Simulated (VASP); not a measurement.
# NaGeO3 (Pm-3m) in VASP: single point with PBEsol

Aim: the single point of NaGeO3 with PBEsol.

All numbers are computed with VASP 6.6.1; they aren't measurements. Logs are shortened: lines on timing, memory, paths and dates and some standing lists are left out, and cuts for length are marked.

### Step 1. The cell of the first run

The structure is cubic, space group Pm-3m (No. 221). Conventional cell: a = 3.765 Å, b = 3.765 Å, c = 3.765 Å, α = 90.00°, β = 90.00°, γ = 90.00°. Na (site symmetry m-3m) has 12 O at 2.66 Å and 8 Ge at 3.26 Å within 3.5 Å. Within 2.5 Å of Ge (site symmetry m-3m) lie 6 O at 1.88 Å. Within 2.5 Å of O (site symmetry 4/mmm) lie 2 Ge at 1.88 Å.

### Step 2. Single point, PBEsol

POSCAR

```
NaGeO3
1.0
    3.7647630000      0.0000000000      0.0000000000
    0.0000000000      3.7647630000      0.0000000000
    0.0000000000      0.0000000000      3.7647630000
Na Ge O
1 1 3
Direct
    0.0000000000      0.0000000000      0.0000000000
    0.5000000000      0.5000000000      0.5000000000
    0.5000000000      0.5000000000      0.0000000000
    0.5000000000      0.0000000000      0.5000000000
    0.0000000000      0.5000000000      0.5000000000
```

INCAR.step1

```
SYSTEM = NaGeO3
  PREC = Accurate
  ENCUT = 520
  EDIFF = 1E-6
  ISMEAR = -1
  SIGMA = 0.1
  LREAL = .False.
  LASPH = .True.
  NELM = 80
  ALGO = Normal
  ISIF = 2
  LWAVE = .False.
  LCHARG = .True.
  GGA = PS
  NBANDS = 28
```

KPOINTS.step1

```
Automatic mesh
0
Gamma
  6 6 6
  0 0 0
```

INCAR.step2

```
SYSTEM = NaGeO3
  PREC = Accurate
  ENCUT = 520
  EDIFF = 1E-6
  ISMEAR = -5
  SIGMA = 0.1
  LREAL = .False.
  LASPH = .True.
  NELM = 80
  ALGO = Normal
  ISIF = 2
  LWAVE = .False.
  LCHARG = .False.
  GGA = PS
  LORBIT = 11
  NBANDS = 28
  NEDOS = 1001
  ICHARG = 11
```

KPOINTS.step2

```
Automatic mesh
0
Gamma
  9 9 9
  0 0 0
```

Potentials or basis: VASP PAW PBE potentials, release 64 (Na_pv, Ge_d, O).

On the command line:

```
$ cat potpaw_PBE.64/Na_pv/POTCAR potpaw_PBE.64/Ge_d/POTCAR potpaw_PBE.64/O/POTCAR > POTCAR
$ cp INCAR.step1 INCAR
$ cp KPOINTS.step1 KPOINTS
$ mpirun -np 1 vasp_std > vasp.out
$ cp INCAR.step2 INCAR
$ cp KPOINTS.step2 KPOINTS
$ mpirun -np 1 vasp_std > vasp.out
```

OUTCAR:

```text
SYSTEM = NaGeO3
   PREC = Accurate
   ENCUT = 520
   EDIFF = 1E-6
   ISMEAR = -5
   LREAL = .False.
   LASPH = .True.
   NELM = 80
   ISIF = 2
   GGA = PS
   LORBIT = 11
   ICHARG = 11

 ion  position               nearest neighbor table
   1  0.000  0.000  0.000-
   2  0.500  0.500  0.500-   3 1.88   4 1.88   5 1.88   3 1.88   4 1.88   5 1.88
   3  0.500  0.500  0.000-   2 1.88   2 1.88
   4  0.500  0.000  0.500-   2 1.88   2 1.88
   5  0.000  0.500  0.500-   2 1.88   2 1.88

  LATTYP: Found a simple cubic cell.
 ALAT       =     3.7647630000

  Lattice vectors:

 A1 = (   3.7647630000,   0.0000000000,   0.0000000000)
 A2 = (   0.0000000000,   3.7647630000,   0.0000000000)
 A3 = (   0.0000000000,   0.0000000000,   3.7647630000)

Analysis of symmetry for initial positions (statically):
=====================================================================
 Subroutine PRICEL returns:
 Original cell was already a primitive cell.

 Routine SETGRP: Setting up the symmetry group for a
 simple cubic supercell.

 Subroutine GETGRP returns: Found 48 space group operations
 (whereof 48 operations were pure point group operations)
 out of a pool of 48 trial point group operations.

The static configuration has the point symmetry O_h .

Analysis of symmetry for dynamics (positions and initial velocities):
=====================================================================
 Subroutine PRICEL returns:
 Original cell was already a primitive cell.

 Routine SETGRP: Setting up the symmetry group for a
 simple cubic supercell.

 Subroutine GETGRP returns: Found 48 space group operations
 (whereof 48 operations were pure point group operations)
 out of a pool of 48 trial point group operations.

The dynamic configuration has the point symmetry O_h .

 Subroutine INISYM returns: Found 48 space group operations
 (whereof 48 operations are pure point group operations),
 and found     1 'primitive' translations

----------------------------------------------------------------------------------------

                                     Primitive cell

  volume of cell :      53.3596

  direct lattice vectors                    reciprocal lattice vectors
     3.764763000  0.000000000  0.000000000     0.265620970  0.000000000  0.000000000
     0.000000000  3.764763000  0.000000000     0.000000000  0.265620970  0.000000000
     0.000000000  0.000000000  3.764763000     0.000000000  0.000000000  0.265620970

  length of vectors
     3.764763000  3.764763000  3.764763000     0.265620970  0.265620970  0.265620970

  position of ions in fractional coordinates (direct lattice)
     0.000000000  0.000000000  0.000000000
     0.500000000  0.500000000  0.500000000
     0.500000000  0.500000000  0.000000000
     0.500000000  0.000000000  0.500000000
     0.000000000  0.500000000  0.500000000

  ion indices of the primitive-cell ions
   primitive index   ion index
                 1           1
                 2           2
                 3           3
                 4           4
                 5           5

----------------------------------------------------------------------------------------

 KPOINTS: Automatic mesh

Automatic generation of k-mesh.
 Grid dimensions read from file:
 generate k-points for:    9    9    9

 Generating k-lattice:

  Cartesian coordinates                     Fractional coordinates (reciprocal lattice)
     0.029513441  0.000000000  0.000000000     0.111111111  0.000000000  0.000000000
     0.000000000  0.029513441  0.000000000     0.000000000  0.111111111  0.000000000
     0.000000000  0.000000000  0.029513441     0.000000000  0.000000000  0.111111111

  Length of vectors
     0.029513441  0.029513441  0.029513441

  Shift w.r.t. Gamma in fractional coordinates (k-lattice)
     0.000000000  0.000000000  0.000000000

 TETIRR: Found    353 inequivalent tetrahedra from     4374

 Subroutine IBZKPT returns following result:
 ===========================================

 Found     35 irreducible k-points:

 Following reciprocal coordinates:
            Coordinates               Weight
  0.000000  0.000000  0.000000      1.000000
  0.111111  0.000000  0.000000      6.000000
  0.222222  0.000000  0.000000      6.000000
  0.333333  0.000000  0.000000      6.000000
  0.444444  0.000000  0.000000      6.000000
  0.111111  0.111111  0.000000     12.000000
[... 16 lines left out ...]
  0.333333  0.333333  0.111111     24.000000
  0.444444  0.333333  0.111111     48.000000
 [... further k-points ...]
   k-points           NKPTS =     35   k-points in BZ     NKDIM =     35   number of bands    NBANDS=     28
   number of dos      NEDOS =   1001   number of ions     NIONS =      5
   total plane-waves  NPLWV =  21952
   dimension x,y,z NGX =    28 NGY =   28 NGZ =   28
   dimension x,y,z NGXF=    56 NGYF=   56 NGZF=   56
   ions per type =               1   1   3
   NGX,Y,Z   is equivalent  to a cutoff of  12.36, 12.36, 12.36 a.u.
   NGXF,Y,Z  is equivalent  to a cutoff of  24.73, 24.73, 24.73 a.u.
 SYSTEM =  NaGeO3
   PREC   = accura    normal or accurate (medium, high low for compatibility)
   ISTART =      0    job   : 0-new  1-cont  2-samecut
   ICHARG =     11    charge: 1-file 2-atom 10-const
   ISPIN  =      1    spin polarized calculation?
   LNONCOLLINEAR =      F non collinear calculations
   LSORBIT =      F    spin-orbit coupling
   LASPH  =      T    aspherical Exc in radial PAW
   ENCUT  =  520.0 eV  38.22 Ry    6.18 a.u.   7.00  7.00  7.00*2*pi/ulx,y,z
   NELM   =     80;   NELMIN=  2; NELMDL=  0     # of ELM steps
   EDIFF  = 0.1E-05   stopping-criterion for ELM
   LREAL  =      F    real-space projection
   EDIFFG = 0.1E-04   stopping-criterion for IOM
   NSW    =      0    number of steps for IOM
   IBRION =     -1    ionic relax: 0-MD 1-quasi-New 2-CG
   NFREE  =      0    steps in history (QN), initial steepest desc. (CG)
   ISIF   =      2    stress and relaxation
   ISYM   =      2    0-nonsym 1-usesym 2-fastsym
   POTIM  = 0.5000    time-step for ionic-motion
   TEBEG  =    0.0;   TEEND  =   0.0 temperature during run
   PSTRESS=    0.0 pullay stress
   NELECT =      39.0000    total number of electrons
   NUPDOWN=      -1.0000    fix difference up-down
   EMIN   =  10.00;   EMAX   =-10.00  energy-range for DOS
   EFERMI =   0.00;   METHOD = LEGACY
   ISMEAR =    -5;   SIGMA  =   0.10  broadening in eV -4-tet -1-fermi 0-gaus
   EFERMI_NEDOS =   21; number of points for ismear=-14 and -15
   IALGO  =     38    algorithm
   IMIX   =      4    mixing-type and parameters
     AMIX     =   0.40;   BMIX     =  1.00
     AMIX_MAG =   1.60;   BMIX_MAG =  1.00
  volume/ion in A,a.u.               =      10.67        72.02
  Fermi-wavevector in a.u.,A,eV,Ry     =   1.474661  2.786704 29.587552  2.174624
  Thomas-Fermi vector in A             =   2.589405
   LORBIT       =     11    0 simple, 1 ext, 2 COOP (PROOUT), +10 PAW based schemes
   GGA     = PS    functional components
   LHFCALC =     F    Hartree Fock is set to
   AEXX    =    0.0000 exact exchange contribution
   IVDW    =     0    specifies the selected vdW correction
   LEPSILON=     F    determine dielectric tensor
   LRPA    =     F    only Hartree local field effects (RPA)
 non-spin polarized calculation
 Fermi weights with tetrahedron method with Bloechl corrections
  energy-cutoff  :      520.00
  volume of cell :       53.36
 maximum number of plane-waves:      1448
 NGX is ok and might be reduce to    28

 number of electron      38.9999918 magnetization

 Free energy of the ion-electron system (eV)
  ---------------------------------------------------
  ext. energy  EPLUGINS =         0.00000000
  ---------------------------------------------------
  free energy    TOTEN  =       -28.75643753 eV

  energy without entropy =      -28.75643753  energy(sigma->0) =      -28.75643753

 E-fermi :   2.5946     XC(G=0): -11.1130

 val. band max:        2.6364541234   @ k =   0.4444   0.3333   0.3333
 cond. band min:       2.6494379974   @ k =   0.3333   0.3333   0.0000
 fundamental gap:      0.0129838741
 Fermi energy:         2.5945649137

 k-point     1 :       0.0000    0.0000    0.0000
  band No.  band energies     occupation
      1     -21.2184      2.00000
      2     -21.2184      2.00000
      3     -20.8554      2.00000
      4     -20.8554      2.00000
      5     -20.8554      2.00000
      6     -18.2352      2.00000
[... 20 lines left out ...]
     27      16.4125      0.00000
     28      17.5242      0.00000

 k-point     2 :       0.1111    0.0000    0.0000
  band No.  band energies     occupation
      1     -21.2183      2.00000
      2     -21.2056      2.00000
      3     -20.8564      2.00000
      4     -20.8564      2.00000
      5     -20.8553      2.00000
      6     -18.2458      2.00000
[... 20 lines left out ...]
     27      16.5199      0.00000
     28      17.4642      0.00000

 k-point     3 :       0.2222    0.0000    0.0000
  band No.  band energies     occupation
      1     -21.2179      2.00000
      2     -21.1733      2.00000
      3     -20.8590      2.00000
      4     -20.8590      2.00000
      5     -20.8553      2.00000
      6     -18.2704      2.00000
[... 20 lines left out ...]
     27      16.8293      0.00000
     28      16.9442      0.00000

 k-point     4 :       0.3333    0.0000    0.0000
  band No.  band energies     occupation
      1     -21.2174      2.00000
      2     -21.1365      2.00000
      3     -20.8620      2.00000
      4     -20.8620      2.00000
      5     -20.8552      2.00000
      6     -18.2950      2.00000
[... 20 lines left out ...]
     27      16.4064      0.00000
     28      17.0843      0.00000

 k-point     5 :       0.4444    0.0000    0.0000
  band No.  band energies     occupation
      1     -21.2172      2.00000
      2     -21.1125      2.00000
      3     -20.8640      2.00000
      4     -20.8640      2.00000
      5     -20.8551      2.00000
      6     -18.3095      2.00000
[... 20 lines left out ...]
     27      16.8652      0.00000
     28      16.8807      0.00000

 k-point     6 :       0.1111    0.1111    0.0000
  band No.  band energies     occupation
      1     -21.2119      2.00000
      2     -21.1990      2.00000
      3     -20.8574      2.00000
      4     -20.8564      2.00000
      5     -20.8563      2.00000
      6     -18.2500      2.00000
[... 463 lines left out ...]
      5     -20.8598      2.00000
      6     -18.2824      2.00000
[... 20 lines left out ...]
     27      16.0448      0.00000
     28      16.6118      0.00000

 k-point    22 :       0.4444    0.2222    0.1111
  band No.  band energies     occupation
      1     -21.1759      2.00000
      2     -21.0882      2.00000
      3     -20.8676      2.00000
      4     -20.8648      2.00000
      5     -20.8597      2.00000
      6     -18.2913      2.00000
[... 20 lines left out ...]
     27      16.0763      0.00000
     28      16.4814      0.00000

 k-point    23 :       0.3333    0.3333    0.1111
  band No.  band energies     occupation
      1     -21.1641      2.00000
      2     -21.0848      2.00000
      3     -20.8687      2.00000
      4     -20.8627      2.00000
      5     -20.8626      2.00000
      6     -18.2774      2.00000
[... 20 lines left out ...]
     27      15.7837      0.00000
     28      16.4797      0.00000

 k-point    24 :       0.4444    0.3333    0.1111
  band No.  band energies     occupation
      1     -21.1596      2.00000
      2     -21.0624      2.00000
      3     -20.8706      2.00000
      4     -20.8646      2.00000
      5     -20.8626      2.00000
      6     -18.2801      2.00000
[... 20 lines left out ...]
     27      15.6550      0.00000
     28      16.4250      0.00000

 [... further k-points ...]

------------------------ aborting loop because EDIFF is reached ----------------------------------------

  FORCE on cell =-STRESS in cart. coord.  units (eV):
  Direction    XX          YY          ZZ          XY          YZ          ZX
  --------------------------------------------------------------------------------------
  -------------------------------------------------------------------------------------
  Total       -1.5320678     -1.5320678     -1.5320678     -0.0000000      0.0000000     -0.0000000
  in kB      -46.0018870    -46.0018870    -46.0018870     -0.0000000      0.0000000     -0.0000000
  external PRESSURE =     -46.0018870 kB  Pullay stress =       0.0000000 kB

 VOLUME and BASIS-vectors are now :
 -----------------------------------------------------------------------------
  energy-cutoff  :      520.00
  volume of cell :       53.36
      direct lattice vectors                 reciprocal lattice vectors
     3.764763000  0.000000000  0.000000000     0.265620970  0.000000000  0.000000000
     0.000000000  3.764763000  0.000000000     0.000000000  0.265620970  0.000000000
     0.000000000  0.000000000  3.764763000     0.000000000  0.000000000  0.265620970

 POSITION                                       TOTAL-FORCE (eV/Angst)
 -----------------------------------------------------------------------------------
      0.00000      0.00000      0.00000         0.000000      0.000000      0.000000
      1.88238      1.88238      1.88238         0.000000      0.000000      0.000000
      1.88238      1.88238      0.00000         0.000000      0.000000      0.000000
      1.88238      0.00000      1.88238         0.000000      0.000000      0.000000
      0.00000      1.88238      1.88238         0.000000      0.000000      0.000000
 -----------------------------------------------------------------------------------
    total drift:                                0.000000      0.000000      0.000000

  FREE ENERGIE OF THE ION-ELECTRON SYSTEM (eV)
  ---------------------------------------------------
  free  energy   TOTEN  =       -28.7564375261 eV

  energy  without entropy=      -28.7564375261  energy(sigma->0) =      -28.75643753

 total charge

# of ion       s       p       d       tot
------------------------------------------
    1        0.037   5.983   0.000   6.020
    2        0.879   1.124  10.477  12.480
    3        1.562   3.430   0.000   4.992
    4        1.562   3.430   0.000   4.992
    5        1.562   3.430   0.000   4.992
--------------------------------------------------
tot          5.603  17.397  10.477  33.477
```

It took 73 s on 1 thread of Intel Xeon 8259CL, shared host; peak memory 0.18 GiB.

Results:

- Valence electrons inside the program's atomic spheres: Na 6.02; Ge 12.48; O 4.99

Caveat: the PAW data sets were made with another functional, which shifts forces and pressure a little; an odd number of electrons without spin polarisation forces a metal; a magnetic or distorted state may lie lower.
